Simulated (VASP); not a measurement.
## YZn: the relaxed cell at several levels

Aim: relax YZn at several levels and hold each cell against experiment. The levels: PBEsol, LDA, PBE, r2SCAN and PBEsol + D3(BJ). LASPH is on for some levels and off for others; the table marks which. The start is a cell from a database of measured crystal structures.

Method: PBEsol; plane waves and PAW (Y_sv, Zn), in the first sound run; inputs show where later runs differ, in VASP 6.6.1.

The database entry behind the starting cell differs from later determinations by our own check (rounded, about 0.2 % short), so it need not match the best structure at ambient conditions.

## (1) The starting structure

Before any relaxation, the start is as follows. It takes space group Pm-3m (No. 221, cubic). Conventional cell: a = 3.570 Å, b = 3.570 Å, c = 3.570 Å, α = 90.00°, β = 90.00°, γ = 90.00°. Y has 8 Zn at 3.09 Å nearest. Nearest to Zn lie 8 Y at 3.09 Å. Farther neighbours are not listed.

## (2) Relaxation with PBEsol

Properties are meant for the cell that this level of theory prefers, so cell and atoms are relaxed first (ISIF = 3) until forces and stress are small; EDIFFG sets the threshold. PBEsol restores the gradient expansion of exchange and is tuned for the cells of solids.

Input file INCAR:

```
SYSTEM = YZn
PREC = Accurate
ENCUT = 520
EDIFF = 1E-06
NELM = 100
ISMEAR = -1
SIGMA = 0.05
LREAL = .FALSE.
ALGO = Normal
GGA = PS
NBANDS = 17
LORBIT = 11
LWAVE = .FALSE.
LCHARG = .FALSE.
KPAR = 2
IBRION = 2
NSW = 60
ISIF = 3
EDIFFG = -0.01
```

Input file POSCAR:

```
YZn
1.0
    3.5700000000      0.0000000000      0.0000000000
    0.0000000000      3.5700000000      0.0000000000
    0.0000000000      0.0000000000      3.5700000000
Y Zn
1 1
Direct
    0.0000000000      0.0000000000      0.0000000000
    0.5000000000      0.5000000000      0.5000000000
```

Input file KPOINTS:

```
Automatic mesh
0
Gamma
6 6 6
0 0 0
```

PAW data sets: Y_sv and Zn (PBE family, release 64).

On the command line:

```
$ mpirun -np 2 vasp_std
```

What it wrote:

```text
[banner, memory and clock lines left out]
running    2 mpi-ranks, on    1 nodes
 distrk:  each k-point on    1 cores,    2 groups
 distr:  one band on    1 cores,    1 groups

 POSCAR found type information on POSCAR Y Zn
 POSCAR found :  2 types and       2 ions
|                                                                             |
|               ----> ADVICE to this user running VASP <----                  |
|                                                                             |
|     You enforced a specific xc type in the INCAR file but a different       |
|     [... a line on the potential file left out ...]
|     I HOPE YOU KNOW WHAT YOU ARE DOING!                                     |
|                                                                             |

 LDA part: xc-table for (Slater+PW92), standard interpolation
 POSCAR, INCAR and KPOINTS ok, starting setup
 FFT: planning ... GRIDC
 FFT: planning ... GRID_SOFT
 FFT: planning ... GRID
 WAVECAR not read
 entering main loop
       N       E                     dE             d eps       ncg     rms          rms(c)
DAV:   1     0.107697415443E+03    0.10770E+03   -0.11542E+04   680   0.157E+03
DAV:   2    -0.479838444686E+01   -0.11250E+03   -0.10976E+03   754   0.315E+02
DAV:   3    -0.954131322104E+01   -0.47429E+01   -0.46945E+01   871   0.627E+01
DAV:   4    -0.964587424033E+01   -0.10456E+00   -0.10428E+00   934   0.712E+00
DAV:   5    -0.964687068407E+01   -0.99644E-03   -0.99595E-03   873   0.652E-01    0.293E+01
DAV:   6    -0.920657359310E+01    0.44030E+00   -0.12252E+00   861   0.150E+01    0.176E+01
DAV:   7    -0.915472976596E+01    0.51844E-01   -0.66886E-01   943   0.662E+00    0.374E+00
DAV:   8    -0.913859110275E+01    0.16139E-01   -0.11095E-01   862   0.407E+00    0.798E-01
DAV:   9    -0.913453119693E+01    0.40599E-02   -0.31129E-02   750   0.135E+00    0.195E-01
DAV:  10    -0.913444571091E+01    0.85486E-04   -0.18942E-03   776   0.291E-01    0.605E-02
DAV:  11    -0.913444752357E+01   -0.18127E-05   -0.89451E-05   934   0.859E-02    0.214E-02
DAV:  12    -0.913444869154E+01   -0.11680E-05   -0.42985E-06   814   0.156E-02    0.144E-02
DAV:  13    -0.913444802851E+01    0.66303E-06   -0.18396E-06   586   0.105E-02
   1 F= -.91344480E+01 E0= -.91263283E+01  d E =-.913445E+01
 curvature:   0.00 expect dE= 0.000E+00 dE for cont linesearch  0.000E+00
 trial: gam= 0.00000 g(F)=  0.000E+00 g(S)=  0.365E-01 ort = 0.000E+00 (trialstep = 0.100E+01)
 search vector abs. value=  0.365E-01
 bond charge predicted
       N       E                     dE             d eps       ncg     rms          rms(c)
DAV:   1    -0.992098332754E+01   -0.78653E+00   -0.10595E+01   941   0.366E+01    0.693E+00
DAV:   2    -0.926014509683E+01    0.66084E+00   -0.36200E+00   708   0.336E+01    0.233E+00
DAV:   3    -0.915200658543E+01    0.10814E+00   -0.52094E-01   935   0.823E+00    0.129E+00
DAV:   4    -0.914300187174E+01    0.90047E-02   -0.66132E-02  1054   0.156E+00    0.842E-01
DAV:   5    -0.914691071392E+01   -0.39088E-02   -0.11357E-02   985   0.869E-01    0.230E-01
DAV:   6    -0.914775996323E+01   -0.84925E-03   -0.34175E-03  1139   0.445E-01    0.105E-01
DAV:   7    -0.914780275445E+01   -0.42791E-04   -0.21662E-04   749   0.188E-01    0.285E-02
DAV:   8    -0.914780912263E+01   -0.63682E-05   -0.53486E-05   944   0.575E-02    0.156E-02
DAV:   9    -0.914780913046E+01   -0.78248E-08   -0.22752E-06   635   0.116E-02
   2 F= -.91478091E+01 E0= -.91393839E+01  d E =-.133611E-01
 trial-energy change:   -0.013361  1 .order   -0.012805   -0.036484    0.010875
 step:   0.7824(harm=  0.7704)  dis= 0.00000  next Energy=    -9.148987 (dE=-0.145E-01)
 bond charge predicted
       N       E                     dE             d eps       ncg     rms          rms(c)
DAV:   1    -0.918433274661E+01   -0.36524E-01   -0.50914E-01   965   0.851E+00    0.146E+00
DAV:   2    -0.915294887397E+01    0.31384E-01   -0.12224E-01   714   0.476E+00    0.501E-01
DAV:   3    -0.914887267347E+01    0.40762E-02   -0.21081E-02  1044   0.112E+00    0.284E-01
DAV:   4    -0.914875319718E+01    0.11948E-03   -0.15382E-03  1153   0.294E-01    0.190E-01
DAV:   5    -0.914899293846E+01   -0.23974E-03   -0.67376E-04  1058   0.160E-01    0.481E-02
DAV:   6    -0.914901396409E+01   -0.21026E-04   -0.84565E-05  1139   0.761E-02    0.145E-02
DAV:   7    -0.914901323831E+01    0.72578E-06   -0.63075E-06   695   0.255E-02
   3 F= -.91490132E+01 E0= -.91406899E+01  d E =-.145652E-01
 curvature:  -0.38 expect dE=-0.230E-05 dE for cont linesearch -0.230E-05
 trial: gam= 0.00000 g(F)=  0.138E-63 g(S)=  0.599E-05 ort =-0.467E-03 (trialstep = 0.956E+00)
 search vector abs. value=  0.599E-05
 reached required accuracy - stopping structural energy minimisation
```

The job ended after 17 s (2 MPI ranks of Intel Xeon Platinum 8259CL at 2.50GHz (Skylake/Cascade Lake), shared host; peak memory 0.33 GiB; 32 s of CPU time).

Lines that name or quote the potential files are left out of all logs, and their timing lines are given in words.

OUTCAR, selected parts (step 2):

```text
ion  position               nearest neighbor table
   1  0.000  0.000  0.000-   2 3.09   2 3.09   2 3.09   2 3.09   2 3.09   2 3.09   2 3.09   2 3.09

  LATTYP: Found a simple cubic cell.
 ALAT       =     3.5700000000

 Subroutine GETGRP returns: Found 48 space group operations
 (whereof 48 operations were pure point group operations)

The static configuration has the point symmetry O_h .

 Found     20 irreducible k-points:

   k-points           NKPTS =     20   k-points in BZ     NKDIM =     20   number of bands    NBANDS=     17

   dimension x,y,z NGX =    28 NGY =   28 NGZ =   28
   dimension x,y,z NGXF=    56 NGYF=   56 NGZF=   56

   ENCUT  =  520.0 eV  38.22 Ry    6.18 a.u.   6.64  6.64  6.64*2*pi/ulx,y,z

   NELECT =      23.0000    total number of electrons

 k-points in reciprocal lattice and weights: Automatic mesh
   0.00000000  0.00000000  0.00000000       0.005
   0.16666667  0.00000000  0.00000000       0.028
   0.33333333  0.00000000  0.00000000       0.028
   0.50000000  0.00000000  0.00000000       0.014
   0.16666667  0.16666667  0.00000000       0.056
   0.33333333  0.16666667  0.00000000       0.111
   0.50000000  0.16666667  0.00000000       0.056
   0.33333333  0.33333333  0.00000000       0.056
   0.50000000  0.33333333  0.00000000       0.056
[...]
0.50000000  0.50000000  0.33333333       0.028
   0.50000000  0.50000000  0.50000000       0.005

 average (electrostatic) potential at core
       1 -37.0990       2 -35.8533

 E-fermi :   3.2936

 k-point     1 :       0.0000    0.0000    0.0000
  band No.  band energies     occupation
    ...
      8      -3.6511      2.00000
      9      -3.6511      2.00000
     10      -3.6511      2.00000
     11       3.1999      1.73390
     12       3.1999      1.73390
     13       7.7217      0.00000
     14       7.7217      0.00000
     15       7.7217      0.00000
     16       8.1228      0.00000
     17       8.1228      0.00000

 k-point     2 :       0.1667    0.0000    0.0000
  band No.  band energies     occupation
    ...
      8      -3.6591      2.00000
      9      -3.6454      2.00000
     10      -3.4898      2.00000
     11       3.0219      1.99131
     12       3.2993      0.94278
     13       6.2445      0.00000
     14       6.2445      0.00000
     15       7.2490      0.00000
     16       7.7527      0.00000
     17       9.8739      0.00000

 k-point     3 :       0.3333    0.0000    0.0000
  band No.  band energies     occupation
    ...
      7      -3.6747      2.00000
      8      -3.6747      2.00000
      9      -3.6341      2.00000
     10      -2.3042      2.00000
     11       1.5843      2.00000
     12       3.5240      0.01973
     13       5.1164      0.00000
     14       5.1164      0.00000
     15       7.7985      0.00000
     16       7.8169      0.00000
    ...

  Total        0.0090954      0.0090954      0.0090954     -0.0000000     -0.0000000      0.0000000
  in kB        0.3335071      0.3335071      0.3335071     -0.0000000     -0.0000000      0.0000000
  external PRESSURE =       0.3335071 kB  Pullay stress =       0.0000000 kB

  energy-cutoff  :      520.00
  volume of cell :       43.69
      direct lattice vectors                 reciprocal lattice vectors
     3.522161671 -0.000000000 -0.000000000     0.283916553 -0.000000000 -0.000000000
     0.000000000  3.522161671 -0.000000000     0.000000000  0.283916553 -0.000000000
     0.000000000  0.000000000  3.522161671     0.000000000  0.000000000  0.283916553

 POSITION                                       TOTAL-FORCE (eV/Angst)
 -----------------------------------------------------------------------------------
      0.00000      0.00000      0.00000        -0.000000      0.000000      0.000000
      1.76108      1.76108      1.76108         0.000000      0.000000      0.000000
 -----------------------------------------------------------------------------------
    total drift:                                0.000000      0.000000      0.000000

  FREE ENERGIE OF THE ION-ELECTRON SYSTEM (eV)
  ---------------------------------------------------
  free  energy   TOTEN  =        -9.1490132383 eV

  energy  without entropy=       -9.1323666358  energy(sigma->0) =       -9.14068994

 reached required accuracy - stopping structural energy minimisation

 total charge
# of ion       s       p       d       f       tot
--------------------------------------------------
    1        2.234   6.339   0.976   0.020   9.569
    2        0.682   0.443   9.683   0.000  10.807
--------------------------------------------------
tot          2.916   6.782  10.658   0.020  20.376

[... 3 further parts left out ...]
```

CONTCAR:

```
YZn
   1.00000000000000
     3.5221616705461307   -0.0000000000000000   -0.0000000000000000
     0.0000000000000000    3.5221616705461307   -0.0000000000000000
     0.0000000000000000    0.0000000000000000    3.5221616705461307
  Y               Zn
     1     1
Direct
     0.0000000000000000    0.0000000000000000    0.0000000000000000
     0.5000000000000000    0.5000000000000000    0.5000000000000000
```

This run has no spin polarisation. Its electron count is odd, so without a moment it is a metal by construction. The k-mesh is coarse for a metal. The PAW data sets were made with PBE, which is usual practice but a small mismatch for other functionals. The run keeps the 48 symmetry operations of its start, so it cannot find a distortion of lower symmetry.

Step by step:

| step | energy less that of the first step (eV) | largest force (eV/Å) | pressure (GPa) | volume (Å³) |
| --- | --- | --- | --- | --- |
| 1 | 0.0000 | 0.0000 | -2.50 | 45.50 |
| 2 | -0.0134 | 0.0000 | 0.78 | 43.20 |
| 3 | -0.0146 | 0.0000 | 0.03 | 43.69 |

| conventional cell, symmetrised | before | after | change |
| --- | --- | --- | --- |
| a (Å) | 3.570 | 3.522 | -1.3 % |
| b (Å) | 3.570 | 3.522 | -1.3 % |
| c (Å) | 3.570 | 3.522 | -1.3 % |
| volume (Å³/atom) | 22.75 | 21.85 | -4.0 % |

The relaxed structure:

```xyz
2
Lattice="3.5222 0.0000 0.0000 0.0000 3.5222 0.0000 0.0000 0.0000 3.5222" Properties=species:S:1:pos:R:3 pbc="T T T"
Y     0.0000    0.0000    0.0000
Zn    1.7611    1.7611    1.7611
```

This step gave:

| Quantity | Value |
| --- | --- |
| electrons | 23 |
| bands | 17 |
| irreducible k-points | 20 |
| symmetry operations | 48 |
| free energy (TOTEN) | -9.149 eV |
| energy at zero smearing | -9.141 eV |
| Fermi energy | 3.294 eV |
| pressure | 0.03335 GPa |
| metallic | yes |
| SCF cycles over all ionic steps | 29 |

It ends with forces that vanish by symmetry and a pressure of 0.03 GPa. The volume lies -4.0 % from that of the database's start, which holds the thermal and zero-point expansion of its experiment. The conventional cell has a = 3.522 Å.

(Continued in part 2 of 3.)

[Lines on the potential files, build, host, timing and source positions are cut from VASP's logs without a mark.]

[Logs are printed without paths, hosts, clocks, repeated set-up lines and the standing remarks that a program may print on its own settings, such as how far it seeks lower states.]

[Hosts, paths, dates, database ids (printed as entryN), source tags and the programs' standing remarks are cut or masked in the printed files.]

[A measured line is paired with the nearest computed mode of its activity, which favours agreement.]

[In band tables of VASP the shares of atoms and orbitals are scaled to a sum of 1 inside the atoms' spheres.]
